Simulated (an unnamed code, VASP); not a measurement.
# BP: VASP beside the unnamed code

Aim: how closely do two programs agree when they are given the same cell, functional and k mesh?

Method: plane waves, with VASP 6.6.1 beside it; single point at LDA, in the unnamed code.

**1. Starting point**

Symmetry: F-43m, No. 216, cubic system. Conventional cell: a = 4.538 Å, b = 4.538 Å, c = 4.538 Å, α = 90.00°, β = 90.00°, γ = 90.00°. P has 4 B at 1.97 Å nearest. Nearest to B lie 4 P at 1.97 Å. Farther neighbours are not listed.

Structure file:

```xyz
2
Lattice="0.0000 2.2690 2.2690 2.2690 0.0000 2.2690 2.2690 2.2690 0.0000" Properties=species:S:1:pos:R:3 pbc="T T T"
P     3.4035    3.4035    3.4035
B     0.0000    0.0000    0.0000
```

**2. VASP: single point, LDA**

With cell and atoms fixed, the geometry can't cause a difference; cores, projectors, grids and the points listed under the comparison can.

Lines of VASP's logs that name or quote its potential files are left out.

INCAR reads:

```
SYSTEM = BP
PREC = Accurate
ENCUT = 420
EDIFF = 1E-07
NELM = 100
ISMEAR = 0
SIGMA = 0.01
LREAL = .FALSE.
ALGO = Normal
GGA = CA
NBANDS = 10
LORBIT = 11
LWAVE = .FALSE.
LCHARG = .FALSE.
KPAR = 2
```

POSCAR reads:

```
BP
1.0
    0.0000000000      2.2690000000      2.2690000000
    2.2690000000      0.0000000000      2.2690000000
    2.2690000000      2.2690000000      0.0000000000
P B
1 1
Direct
    0.7500000000      0.7500000000      0.7500000000
    0.0000000000      0.0000000000      0.0000000000
```

KPOINTS reads:

```
Automatic mesh
0
Gamma
8 8 8
0 0 0
```

The projector-augmented-wave data sets are P and B (PBE family, release 64).

On the command line:

```sh
$ mpirun -np 2 vasp_std
```

Numbers of over 12 decimals in the logs are rounded to 6 here.

The log of the run:

```text
[banner, memory and clock lines left out]
running    2 mpi-ranks, on    1 nodes
 distrk:  each k-point on    1 cores,    2 groups
 distr:  one band on    1 cores,    1 groups

 POSCAR found type information on POSCAR P B
 POSCAR found :  2 types and       2 ions
|                                                                             |
|               ----> ADVICE to this user running VASP <----                  |
|                                                                             |
|     You enforced a specific xc type in the INCAR file but a different       |
|     [... a line on the potential file left out ...]
|     I HOPE YOU KNOW WHAT YOU ARE DOING!                                     |
|                                                                             |

 LDA part: xc-table for (Slater(with rela. corr.)+CA(PZ))
 , standard interpolation
 POSCAR, INCAR and KPOINTS ok, starting setup
 FFT: planning ... GRIDC
 FFT: planning ... GRID_SOFT
 FFT: planning ... GRID
 WAVECAR not read
 entering main loop
       N       E                     dE             d eps       ncg     rms          rms(c)
DAV:   1     0.529740898720E+01    0.52974E+01   -0.35865E+03   588   0.609E+02
DAV:   2    -0.145986137820E+02   -0.19896E+02   -0.19286E+02   820   0.101E+02
DAV:   3    -0.150313760074E+02   -0.43276E+00   -0.43212E+00   706   0.142E+01
DAV:   4    -0.150331636942E+02   -0.17877E-02   -0.17875E-02   734   0.107E+00
DAV:   5    -0.150331726115E+02   -0.89173E-05   -0.89171E-05   676   0.674E-02    0.615E+00
DAV:   6    -0.143766416207E+02    0.65653E+00   -0.15267E+00   646   0.567E+00    0.318E+00
DAV:   7    -0.142678663247E+02    0.10878E+00   -0.24017E-01   730   0.262E+00    0.113E+00
DAV:   8    -0.142557305303E+02    0.12136E-01   -0.33659E-02   676   0.991E-01    0.213E-01
DAV:   9    -0.142557548315E+02   -0.24301E-04   -0.67735E-04   658   0.194E-01    0.151E-01
DAV:  10    -0.142557508381E+02    0.39935E-05   -0.14018E-04   648   0.704E-02    0.262E-02
DAV:  11    -0.142557525394E+02   -0.17014E-05   -0.51058E-06   748   0.125E-02    0.286E-02
DAV:  12    -0.142557522611E+02    0.27830E-06   -0.21598E-06   692   0.643E-03    0.849E-03
DAV:  13    -0.142557522666E+02   -0.54781E-08   -0.52842E-08   356   0.171E-03
   1 F= -.14255752E+02 E0= -.14255752E+02  d E =-.834441E-34
```

OUTCAR, selected parts (step 2):

```text
ion  position               nearest neighbor table
   1  0.750  0.750  0.750-   2 1.97   2 1.97   2 1.97   2 1.97
   2  0.000  0.000  0.000-   1 1.97   1 1.97   1 1.97   1 1.97

  LATTYP: Found a face centered cubic cell.
 ALAT       =     4.5380000000

 Subroutine GETGRP returns: Found 24 space group operations
 (whereof 24 operations were pure point group operations)

The static configuration has the point symmetry T_d .

 Found     29 irreducible k-points:

   k-points           NKPTS =     29   k-points in BZ     NKDIM =     29   number of bands    NBANDS=     10

   dimension x,y,z NGX =    24 NGY =   24 NGZ =   24
   dimension x,y,z NGXF=    48 NGYF=   48 NGZF=   48

   ENCUT  =  420.0 eV  30.87 Ry    5.56 a.u.   5.36  5.36  5.36*2*pi/ulx,y,z

   NELECT =       8.0000    total number of electrons

 k-points in reciprocal lattice and weights: Automatic mesh
   0.00000000  0.00000000  0.00000000       0.002
   0.12500000  0.00000000  0.00000000       0.016
   0.25000000  0.00000000  0.00000000       0.016
   0.37500000  0.00000000  0.00000000       0.016
   0.50000000  0.00000000  0.00000000       0.008
   0.12500000  0.12500000  0.00000000       0.012
   0.25000000  0.12500000  0.00000000       0.047
   0.37500000  0.12500000  0.00000000       0.047
   0.50000000  0.12500000  0.00000000       0.047
[...]
-0.37500000  0.50000000  0.12500000       0.023
  -0.25000000  0.50000000  0.25000000       0.012

 average (electrostatic) potential at core
       1 -81.0700       2 -24.7998

 E-fermi :   7.3417

 k-point     1 :       0.0000    0.0000    0.0000
  band No.  band energies     occupation
      1      -8.1539      2.00000
      2       7.2591      2.00000
      3       7.2591      2.00000
      4       7.2591      2.00000
      5      10.6405      0.00000
      6      10.6405      0.00000
      7      10.6405      0.00000
      8      14.6326      0.00000
      9      18.4989      0.00000
    ...

 k-point     2 :       0.1250    0.0000    0.0000
  band No.  band energies     occupation
      1      -7.8730      2.00000
      2       5.4107      2.00000
      3       6.8295      2.00000
      4       6.8295      2.00000
      5      11.1711      0.00000
      6      11.2328      0.00000
      7      11.2328      0.00000
      8      15.3941      0.00000
      9      18.5599      0.00000
    ...

 k-point     3 :       0.2500    0.0000    0.0000
  band No.  band energies     occupation
      1      -7.0484      2.00000
      2       2.4232      2.00000
      3       6.1394      2.00000
      4       6.1394      2.00000
      5      11.2550      0.00000
      6      12.0029      0.00000
      7      12.0029      0.00000
      8      16.7472      0.00000
      9      18.2703      0.00000
    ...

  Total       -0.6279257     -0.6279257     -0.6279257     -0.0000000     -0.0000000     -0.0000000
  in kB      -43.0611242    -43.0611242    -43.0611242     -0.0000000     -0.0000000     -0.0000000
  external PRESSURE =     -43.0611242 kB  Pullay stress =       0.0000000 kB

  energy-cutoff  :      420.00
  volume of cell :       23.36
      direct lattice vectors                 reciprocal lattice vectors
     0.000000000  2.269000000  2.269000000    -0.220361393  0.220361393  0.220361393
     2.269000000  0.000000000  2.269000000     0.220361393 -0.220361393  0.220361393
     2.269000000  2.269000000  0.000000000     0.220361393  0.220361393 -0.220361393

 POSITION                                       TOTAL-FORCE (eV/Angst)
 -----------------------------------------------------------------------------------
      3.40350      3.40350      3.40350        -0.000000     -0.000000     -0.000000
      0.00000      0.00000      0.00000         0.000000      0.000000      0.000000
 -----------------------------------------------------------------------------------
    total drift:                               -0.000000     -0.000000     -0.000000

  FREE ENERGIE OF THE ION-ELECTRON SYSTEM (eV)
  ---------------------------------------------------
  free  energy   TOTEN  =       -14.2557522666 eV

  energy  without entropy=      -14.2557522666  energy(sigma->0) =      -14.25575227

 total charge
# of ion       s       p       d       tot
------------------------------------------
    1        0.986   1.570   0.000   2.556
    2        0.654   1.275   0.000   1.929
--------------------------------------------------
tot          1.640   2.845   0.000   4.485

[... 3 further parts left out ...]
```

The run ends at a pressure of -4.31 GPa.

**3. The unnamed code: single point, LDA**

The unnamed code runs on its default PAW (the set named soft_2) files.

The same cell, functional (in two slightly different forms), mesh and smearing now go to the unnamed code, which takes its cutoff from its data sets.

input.yaml reads:

```yaml
crystal:
  lattice:
    - [0.0, 2.269, 2.269]
    - [2.269, 0.0, 2.269]
    - [2.269, 2.269, 0.0]
  atoms:
    - { symbol: P, position: [0.75, 0.75, 0.75] }
    - { symbol: B, position: [0.0, 0.0, 0.0] }
hamiltonian:
  xc: lda
  pseudopotentials: { kind: paw }
kpoints:
  mp_grid: { grid: [8, 8, 8] }
scf:
  occupations: { method: gaussian, width: 0.01 }
  n_extra_bands: 4
output:
  forces: true
  stress: true
  eigenvalues: true
```

On the command line:

```sh
$ dft run input.yaml --threads 2 --pin off --max-ram 4608MiB --backend cpu --events-out ev --progress --plain --runs-dir out
```

The log of the run:

```text
scf.n_extra_bands = 4 over 4 filled bands (N_el = 8.0): the run solves 8 bands
Engine: dft, x86_64-unknown-linux-gnu
Pseudopotentials: kind: paw
Pseudopotential: P, paw, valence charge 5, recommended cutoff 420 eV (normal), P.paw
Pseudopotential: B, paw, valence charge 3, recommended cutoff 420 eV (normal), B.paw
Functional definition: SPW92
  exchange = slater_x
  correlation = pw_c
Crystal: 2 atoms, lattice volume = 23.363 Å³
Basis set: ecut = 420 eV, 459 PW (Γ)
Bands: 8, of which v1, the nominal top of the filled ones, is band 4 counted from 1 (3 counted from 0)
Symmetry: 24 space group operations
Space group: F-43m (ITA 216), of the structure as read, at distance tolerance 2.9e-5 Å
k-points: 29 of 512 (time reversal used)
Non-local potential: P, projectors of the file, l = 0: 2, l = 1: 2, l = 2: 2
Non-local potential: B, projectors of the file, l = 0: 2, l = 1: 2, l = 2: 1
PAW form: soft (Blöchl's): semilocal exchange-correlation on the pseudo side does not see the compensation charge
PAW frozen core: P, regenerated for the run's functional, and the local potential with it (the file was generated under x = pbe(κ = 0.804, μ = 0.219515), c = pbe(β = 0.066725))
PAW frozen core: B, regenerated for the run's functional, and the local potential with it (the file was generated under x = pbe(κ = 0.804, μ = 0.219515), c = pbe(β = 0.066725))
PAW one-centre angular grid: P, 110 points (default); XC on 64 Gauss nodes
PAW one-centre angular grid: B, 110 points (default); XC on 64 Gauss nodes
Initial density: superposition of atomic densities (neutral atoms: chi_scale 0, normalization atom), corrected by the library's trained network
Initial wavefunctions: pseudopotential atomic-orbital guess
Functional: x = slater, c = lda
SCF iter   1: F=—  HF=-876.624786 eV  |F-HF|=—  |Δ(HF+E_count)|=         —  Δρ=5.27e-3  dr2=5.27e-3  ethr=1.77e-3  ⟨swp⟩=6.2  Hψ=2161  notcnv=0
preconditioner: auto → none  [insulator: Δε(μ)=1.208 eV  Ē_g=12.704 eV  σ=0.010 eV  W_gap=1.00  n_scr=0 (ndim 8)  ℏωp=21.7 eV  f_vac=0.000  D(μ)=0.00/eV (n_scr^D=0)  ε∞_Penn≈3.9]
SCF iter   2: F=—  HF=-876.623835 eV  |F-HF|=—  |Δ(HF+E_count)|=   9.51e-4  Δρ=2.36e-3  dr2=8.39e-4  ethr=6.58e-5  ⟨swp⟩=2.5  Hψ=639  notcnv=0
SCF iter   3: F=—  HF=-876.623638 eV  |F-HF|=—  |Δ(HF+E_count)|=   1.97e-4  Δρ=1.07e-3  dr2=1.26e-4  ethr=1.05e-5  ⟨swp⟩=3.0  Hψ=445  notcnv=0
SCF iter   4: F=—  HF=-876.623621 eV  |F-HF|=—  |Δ(HF+E_count)|=   1.65e-5  Δρ=3.42e-4  dr2=1.50e-5  ethr=1.58e-6  ⟨swp⟩=1.0  Hψ=232  notcnv=0
SCF iter   5: F=—  HF=-876.623619 eV  |F-HF|=—  |Δ(HF+E_count)|=   2.71e-6  Δρ=5.68e-5  dr2=5.72e-7  ethr=1.87e-7  ⟨swp⟩=1.1  Hψ=248  notcnv=0
SCF iter   6: F=-876.623618 eV  HF=-876.623618 eV  |F-HF|=5.97e-9  |Δ(HF+E_count)|=   7.16e-8  Δρ=5.85e-6  dr2=8.93e-9  ethr=1.25e-9  ⟨swp⟩=6.7  Hψ=1270  notcnv=0
SCF 1 converged in 6 iterations: F = -876.623618 eV  dr2 = 8.93e-9
  greatest PAW one-centre occupation: 0.770 electrons in one spin orbital (limit 2), on the P atom at site 0 (counted from 0), in its partial waves of l = 0
SCF converged after 6 iterations
Free energy (F): -876.623618 eV
Harris-Foulkes:  -876.623618 eV  (|F-HF|=5.97e-9)
Internal energy: -876.623618 eV  (E = F + TS)
E sigma→0 (E₀):  -876.623618 eV
Fermi energy:    9.664475 eV
--- Per-component energies (eV) ---
  E_band       = 20.750220
  E_kinetic    = 122.045392
  E_local      = -70.117405  (includes V_loc(G=0)·N_el)
  E_nonlocal   = 46.883210
  E_hartree    = 16.970730
  E_xc         = -94.410283
  E_vxc        = -100.559319  (∫ρ·V_xc dr)
  E_paw        = -612.666929  (= ΣΔE_a)
  E_vpaw       = -11.443215  (= ΣTr[D̂ρ^β])
  E_aug_tail   = -0.000000  (compensation charges beyond the density's cutoff)
  E_ewald      = -285.491518
  E_core_change = 0.163186  (= ΣΔE_core)
  E_smearing   = -0.000000  (= −TS)
  E_closure    = -0.000000  (closes the sum)
  Σ components = -876.623618   (vs F -876.623618, Δ=0.00e0)
--- Forces (eV/Å), atoms counted from 1 ---
  atom   1  P      0.00000000    -0.00000000    -0.00000000
  atom   2  B     -0.00000000    -0.00000000     0.00000000
  max |Σ_I F_I| component: 3.15e-16 eV/Å
--- Stress (GPa, compression-positive) ---
       -5.211189       0.000000      -0.000000
       -0.000000      -5.211189       0.000000
       -0.000000       0.000000      -5.211189
  P = ⅓ Tr σ = -5.2112 GPa (-52.112 kbar)
--- Band table (eV; the first three rows and the last of 29) ---
  k-point 0: bands = ["-6.3395", "9.0563", "9.0563", "9.0563", "12.4322", "12.4322", "12.4322", "16.4065"]
  k-point 1: bands = ["-6.0590", "7.2157", "8.6305", "8.6305", "12.9498", "13.0187", "13.0187", "17.1741"]
  k-point 2: bands = ["-5.2357", "4.2349", "7.9454", "7.9454", "13.0227", "13.7795", "13.7795", "18.5369"]
  k-point 28: bands = ["-1.2335", "1.1194", "3.3675", "3.5667", "14.2877", "15.7075", "16.2062", "16.4926"]
```

It took 0.35 s on 2 threads of Intel Xeon 6975P-C (Granite Rapids), shared host; peak memory 0.3 GiB; 0.49 s of CPU time.

In the SCF lines HF is the Harris–Foulkes energy and dr2 the Hartree energy of the density residual, in eV; the loop may stop once dr2 is under the threshold and the program's other checks hold. Hψ counts applications of the Hamiltonian.

The run ends at a pressure of -5.21 GPa.

**4. Comparison**

Known differences besides the PAW data sets themselves: the two LDA forms differ slightly; the unnamed code makes its cores anew for this functional, VASP keeps those of its PBE data sets. Total energies have different zeros and are not compared.

Compared:

```tsv
quantity	unnamed code	VASP	difference
pressure (GPa)	-5.21	-4.31	-0.91
gap on the k mesh (eV)	1.216	1.225	-0.009
```

The unnamed code's pressure holds a Pulay correction of 0.17 GPa; VASP's holds none.

**5. Outcome**

| Quantity | Value |
| --- | --- |
| difference in gap on the k mesh (single point, LDA) | -0.0089 eV |
| difference in pressure (single point, LDA) | -0.91 GPa |

In words: The difference in pressure is -0.91 GPa (single point, LDA), within the 1 GPa picked in this series as the mark of a large difference. Differences of this kind measure data sets and numerical settings, not the functional's error against experiment.

[Lines on the potential files, build, host, timing and source positions are cut from VASP's logs without a mark.]

[Logs are printed without paths, hosts, clocks, repeated set-up lines and the standing remarks that a program may print on its own settings, such as how far it seeks lower states.]

[Hosts, paths, dates, database ids (printed as entryN), source tags and the programs' standing remarks are cut or masked in the printed files.]
